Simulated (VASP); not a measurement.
# HgPd (Cmmm) in VASP: single point with PBEsol

Aim: the single point of HgPd with PBEsol.

Program: VASP 6.6.1. These are calculated values, not measurements. Logs are shortened: lines on timing, memory, paths and dates and some standing lists are left out, and cuts for length are marked.

## 1. The cell of the first run

It takes space group Cmmm (No. 65, orthorhombic). The conventional cell has a = 4.221 Å, b = 4.349 Å, c = 3.692 Å, α = 90.00°, β = 90.00°, γ = 90.00°. Hg (site symmetry mmm) has 8 Pd at 2.80 to 2.85 Å and 6 Hg at 3.03 to 3.69 Å within 3.7 Å. Within 3.7 Å of Pd (site symmetry mmm) lie 8 Hg at 2.80 to 2.85 Å and 6 Pd at 3.03 to 3.69 Å.

## 2. Single point, PBEsol (strain +0.0300 x Voigt [0, 0, 0, 0, 0, 1])

The input, INCAR:

```
PREC     = Accurate       # precision mode
ENCUT    = 630            # plane-wave cutoff, eV
EDIFF    = 1E-6           # SCF threshold, eV
ISMEAR   = 0              # smearing method
SIGMA    = 0.15           # smearing width, eV
LREAL    = F              # projectors in reciprocal space
LASPH    = T              # aspherical terms in the spheres
NELM     = 120            # most SCF steps
ALGO     = Normal         # electronic algorithm
ISIF     = 2              # what is computed and relaxed
LWAVE    = F              # write WAVECAR
LCHARG   = T              # write CHGCAR
GGA      = PS             # functional
LELF     = T              # ELF
LVHAR    = T            
NBANDS   = 26             # bands
GGA_COMPAT= F
```

The input, KPOINTS:

```
Automatic mesh
0
Gamma
  16 16 14
```

The input, POSCAR:

```
HgPd
1.0
    3.0299525574      0.0454492884      0.0000000000
    0.0454492884      3.0299525574      0.0000000000
    0.0000000000      0.0000000000      3.6920000000
Hg Pd
1 1
Direct
    0.0000000000      0.0000000000      0.0000000000
    0.5000000000      0.5000000000      0.5000000000
```

Potentials or basis: VASP PAW PBE potentials, release 64 (Hg_sv_GW, Pd_sv_GW).

Started as:

```bash
$ cat potpaw_PBE.64/Hg_sv_GW/POTCAR potpaw_PBE.64/Pd_sv_GW/POTCAR > POTCAR
$ mpirun -np 1 vasp_std > vasp.out
```

OUTCAR:

```text
PREC = Accurate
   ENCUT = 630
   EDIFF = 1E-6
   ISMEAR = 0
   LREAL = F
   LASPH = T
   NELM = 120
   ISIF = 2
   GGA = PS

 ion  position               nearest neighbor table
   1  0.000  0.000  0.000-   2 2.80   2 2.80   2 2.80   2 2.80   2 2.85   2 2.85   2 2.85   2 2.85

   2  0.500  0.500  0.500-   1 2.80   1 2.80   1 2.80   1 2.80   1 2.85   1 2.85   1 2.85   1 2.85

  LATTYP: Found a base centered orthorhombic cell.
 ALAT       =     4.2207250000
 B/A-ratio  =     1.0304568528
 C/A-ratio  =     0.8747312369

  Lattice vectors:

 A1 = (  -0.0454492884,  -3.0299525574,   0.0000000000)
 A2 = (   3.0299525574,   0.0454492884,   0.0000000000)
 A3 = (   0.0000000000,   0.0000000000,   3.6920000000)

Analysis of symmetry for initial positions (statically):
=====================================================================
 Subroutine PRICEL returns:
 Original cell was already a primitive cell.

 Routine SETGRP: Setting up the symmetry group for a
 base centered orthorhombic supercell.

 Subroutine GETGRP returns: Found  8 space group operations
 (whereof  8 operations were pure point group operations)
 out of a pool of  8 trial point group operations.

The static configuration has the point symmetry D_2h.

Analysis of symmetry for dynamics (positions and initial velocities):
=====================================================================
 Subroutine PRICEL returns:
 Original cell was already a primitive cell.

 Routine SETGRP: Setting up the symmetry group for a
 base centered orthorhombic supercell.

 Subroutine GETGRP returns: Found  8 space group operations
 (whereof  8 operations were pure point group operations)
 out of a pool of  8 trial point group operations.

The dynamic configuration has the point symmetry D_2h.

 Subroutine INISYM returns: Found  8 space group operations
 (whereof  8 operations are pure point group operations),
 and found     1 'primitive' translations

----------------------------------------------------------------------------------------

                                     Primitive cell

  volume of cell :      33.8872

  direct lattice vectors                    reciprocal lattice vectors
     3.029952557  0.045449288  0.000000000     0.330112446 -0.004951687  0.000000000
     0.045449288  3.029952557  0.000000000    -0.004951687  0.330112446  0.000000000
     0.000000000  0.000000000  3.692000000     0.000000000  0.000000000  0.270855905

  length of vectors
     3.030293408  3.030293408  3.692000000     0.330149582  0.330149582  0.270855905

  position of ions in fractional coordinates (direct lattice)
     0.000000000  0.000000000  0.000000000
     0.500000000  0.500000000  0.500000000

  ion indices of the primitive-cell ions
   primitive index   ion index
                 1           1
                 2           2

----------------------------------------------------------------------------------------

 KPOINTS: Automatic mesh

Automatic generation of k-mesh.
 Grid dimensions read from file:
 generate k-points for:   16   16   14

 Generating k-lattice:

  Cartesian coordinates                     Fractional coordinates (reciprocal lattice)
     0.020632028 -0.000309480  0.000000000     0.062500000 -0.000000000  0.000000000
    -0.000309480  0.020632028  0.000000000    -0.000000000  0.062500000  0.000000000
     0.000000000  0.000000000  0.019346850     0.000000000  0.000000000  0.071428571

  Length of vectors
     0.020634349  0.020634349  0.019346850

  Shift w.r.t. Gamma in fractional coordinates (k-lattice)
     0.000000000  0.000000000  0.000000000

 Subroutine IBZKPT returns following result:
 ===========================================

 Found    584 irreducible k-points:

 Following reciprocal coordinates:
            Coordinates               Weight
  0.000000  0.000000  0.000000      1.000000
  0.062500  0.000000  0.000000      4.000000
  0.125000  0.000000  0.000000      4.000000
  0.187500 -0.000000  0.000000      4.000000
  0.250000  0.000000  0.000000      4.000000
  0.312500  0.000000  0.000000      4.000000
[... 16 lines left out ...]
 -0.125000  0.062500  0.000000      4.000000
 -0.062500  0.062500  0.000000      2.000000
 [... further k-points ...]
   k-points           NKPTS =    584   k-points in BZ     NKDIM =    584   number of bands    NBANDS=     26
   number of dos      NEDOS =    301   number of ions     NIONS =      2
   total plane-waves  NPLWV =  23520
   dimension x,y,z NGX =    28 NGY =   28 NGZ =   30
   dimension x,y,z NGXF=    56 NGYF=   56 NGZF=   60
   ions per type =               1   1
   NGX,Y,Z   is equivalent  to a cutoff of  15.36, 15.36, 13.51 a.u.
   NGXF,Y,Z  is equivalent  to a cutoff of  30.72, 30.72, 27.02 a.u.
 SYSTEM =  unknown system
   PREC   = accura    normal or accurate (medium, high low for compatibility)
   ISTART =      0    job   : 0-new  1-cont  2-samecut
   ICHARG =      2    charge: 1-file 2-atom 10-const
   ISPIN  =      1    spin polarized calculation?
   LNONCOLLINEAR =      F non collinear calculations
   LSORBIT =      F    spin-orbit coupling
   LASPH  =      T    aspherical Exc in radial PAW
   ENCUT  =  630.0 eV  46.30 Ry    6.80 a.u.   6.20  6.20  7.56*2*pi/ulx,y,z
   NELM   =    120;   NELMIN=  2; NELMDL= -5     # of ELM steps
   EDIFF  = 0.1E-05   stopping-criterion for ELM
   LREAL  =      F    real-space projection
   EDIFFG = 0.1E-04   stopping-criterion for IOM
   NSW    =      0    number of steps for IOM
   IBRION =     -1    ionic relax: 0-MD 1-quasi-New 2-CG
   NFREE  =      0    steps in history (QN), initial steepest desc. (CG)
   ISIF   =      2    stress and relaxation
   ISYM   =      2    0-nonsym 1-usesym 2-fastsym
   POTIM  = 0.5000    time-step for ionic-motion
   TEBEG  =    0.0;   TEEND  =   0.0 temperature during run
   PSTRESS=    0.0 pullay stress
   NELECT =      38.0000    total number of electrons
   NUPDOWN=      -1.0000    fix difference up-down
   EMIN   =  10.00;   EMAX   =-10.00  energy-range for DOS
   EFERMI =   0.00;   METHOD = LEGACY
   ISMEAR =     0;   SIGMA  =   0.15  broadening in eV -4-tet -1-fermi 0-gaus
   EFERMI_NEDOS =   21; number of points for ismear=-14 and -15
   IALGO  =     38    algorithm
   IMIX   =      4    mixing-type and parameters
     AMIX     =   0.40;   BMIX     =  1.00
     AMIX_MAG =   1.60;   BMIX_MAG =  1.00
  volume/ion in A,a.u.               =      16.94       114.34
  Fermi-wavevector in a.u.,A,eV,Ry     =   1.700817  3.214077 39.358623  2.892777
  Thomas-Fermi vector in A             =   2.780883
   LORBIT       =      0    0 simple, 1 ext, 2 COOP (PROOUT), +10 PAW based schemes
   GGA     = PS    functional components
   LHFCALC =     F    Hartree Fock is set to
   AEXX    =    0.0000 exact exchange contribution
   IVDW    =     0    specifies the selected vdW correction
   LEPSILON=     F    determine dielectric tensor
   LRPA    =     F    only Hartree local field effects (RPA)
 non-spin polarized calculation
 Gauss-broadening in eV      SIGMA  =   0.15
  energy-cutoff  :      630.00
  volume of cell :       33.89
 maximum number of plane-waves:      1240
 NGX is ok and might be reduce to    28
   NGX = 13   NGY = 13   NGZ = 15

 number of electron      38.0000000 magnetization

 Free energy of the ion-electron system (eV)
  ---------------------------------------------------
  ext. energy  EPLUGINS =         0.00000000
  ---------------------------------------------------
  free energy    TOTEN  =        -5.58505611 eV

  energy without entropy =       -5.57934804  energy(sigma->0) =       -5.58220207

 E-fermi :   8.4886     XC(G=0): -13.2255

 val. band max:        8.4832316510   @ k =   0.4375   0.0000   0.3571
 cond. band min:       8.5019548738   @ k =  -0.1250   0.0625   0.2857
 fundamental gap:      0.0187232228
 Fermi energy:         8.4886447432

 k-point     1 :       0.0000    0.0000    0.0000
  band No.  band energies     occupation
      1    -106.8715      2.00000
      2     -75.6861      2.00000
      3     -55.1532      2.00000
      4     -55.1461      2.00000
      5     -55.1434      2.00000
      6     -41.4807      2.00000
[... 18 lines left out ...]
     25      23.3975      0.00000
     26      24.7919      0.00000

 k-point     2 :       0.0625    0.0000    0.0000
  band No.  band energies     occupation
      1    -106.8714      2.00000
      2     -75.6860      2.00000
      3     -55.1540      2.00000
      4     -55.1468      2.00000
      5     -55.1433      2.00000
      6     -41.4804      2.00000
[... 18 lines left out ...]
     25      23.6770      0.00000
     26      24.9703      0.00000

 k-point     3 :       0.1250    0.0000    0.0000
  band No.  band energies     occupation
      1    -106.8713      2.00000
      2     -75.6854      2.00000
      3     -55.1573      2.00000
      4     -55.1477      2.00000
      5     -55.1428      2.00000
      6     -41.4798      2.00000
[... 18 lines left out ...]
     25      23.9450      0.00000
     26      25.0566      0.00000

 k-point     4 :       0.1875   -0.0000    0.0000
  band No.  band energies     occupation
      1    -106.8711      2.00000
      2     -75.6847      2.00000
      3     -55.1635      2.00000
      4     -55.1479      2.00000
      5     -55.1422      2.00000
      6     -41.4789      2.00000
[... 18 lines left out ...]
     25      23.8819      0.00000
     26      24.1546      0.00000
[... 496 lines left out ...]
      1    -106.8711      2.00000
      2     -75.6845      2.00000
      3     -55.1635      2.00000
      4     -55.1495      2.00000
      5     -55.1421      2.00000
      6     -41.4787      2.00000
[... 18 lines left out ...]
     25      24.1479      0.00000
     26      24.5931      0.00000

 k-point    23 :      -0.1250    0.0625    0.0000
  band No.  band energies     occupation
      1    -106.8713      2.00000
      2     -75.6852      2.00000
      3     -55.1575      2.00000
      4     -55.1491      2.00000
      5     -55.1427      2.00000
      6     -41.4796      2.00000
[... 18 lines left out ...]
     25      24.5591      0.00000
     26      25.1520      0.00000

 k-point    24 :      -0.0625    0.0625    0.0000
  band No.  band energies     occupation
      1    -106.8714      2.00000
      2     -75.6858      2.00000
      3     -55.1546      2.00000
      4     -55.1477      2.00000
      5     -55.1431      2.00000
      6     -41.4802      2.00000
[... 18 lines left out ...]
     25      24.1332      0.00000
     26      25.0671      0.00000

 [... further k-points ...]
[... 5 lines left out ...]
  --------------------------------------------------------------------------------------
  -------------------------------------------------------------------------------------
  Total       -0.0273125     -0.0273125      0.1374189     -0.2559947      0.0000000      0.0000000
  in kB       -1.2913296     -1.2913296      6.4971289    -12.1033602      0.0000000      0.0000000
  external PRESSURE =       1.3048232 kB  Pullay stress =       0.0000000 kB

 VOLUME and BASIS-vectors are now :
 -----------------------------------------------------------------------------
  energy-cutoff  :      630.00
  volume of cell :       33.89
      direct lattice vectors                 reciprocal lattice vectors
     3.029952557  0.045449288  0.000000000     0.330112446 -0.004951687  0.000000000
     0.045449288  3.029952557  0.000000000    -0.004951687  0.330112446  0.000000000
     0.000000000  0.000000000  3.692000000     0.000000000  0.000000000  0.270855905

 POSITION                                       TOTAL-FORCE (eV/Angst)
 -----------------------------------------------------------------------------------
      0.00000      0.00000      0.00000         0.000000      0.000000      0.000000
      1.53770      1.53770      1.84600        -0.000000      0.000000      0.000000
 -----------------------------------------------------------------------------------
    total drift:                                0.000000      0.000000      0.000000

  FREE ENERGIE OF THE ION-ELECTRON SYSTEM (eV)
  ---------------------------------------------------
  free  energy   TOTEN  =        -5.5850561114 eV

  energy  without entropy=       -5.5793480385  energy(sigma->0) =       -5.58220207
```

It took 6.3 min on 1 thread of Intel Xeon Platinum 8488C (Sapphire Rapids), shared host; peak memory 0.94 GiB.

What came out:

```
Free energy            : -5.5851 eV
Pressure               : 0.1 GPa
Band gap on the k mesh : zero (bands 19 and 20 overlap by 3.82 eV)
```

Caveat: the cell differs from its parent crystal (strain +0.0300 x Voigt [0, 0, 0, 0, 0, 1]); the PAW data sets were made with another functional, which shifts forces and pressure a little; spin-orbit coupling is left out, which moves the levels of the heavy elements.
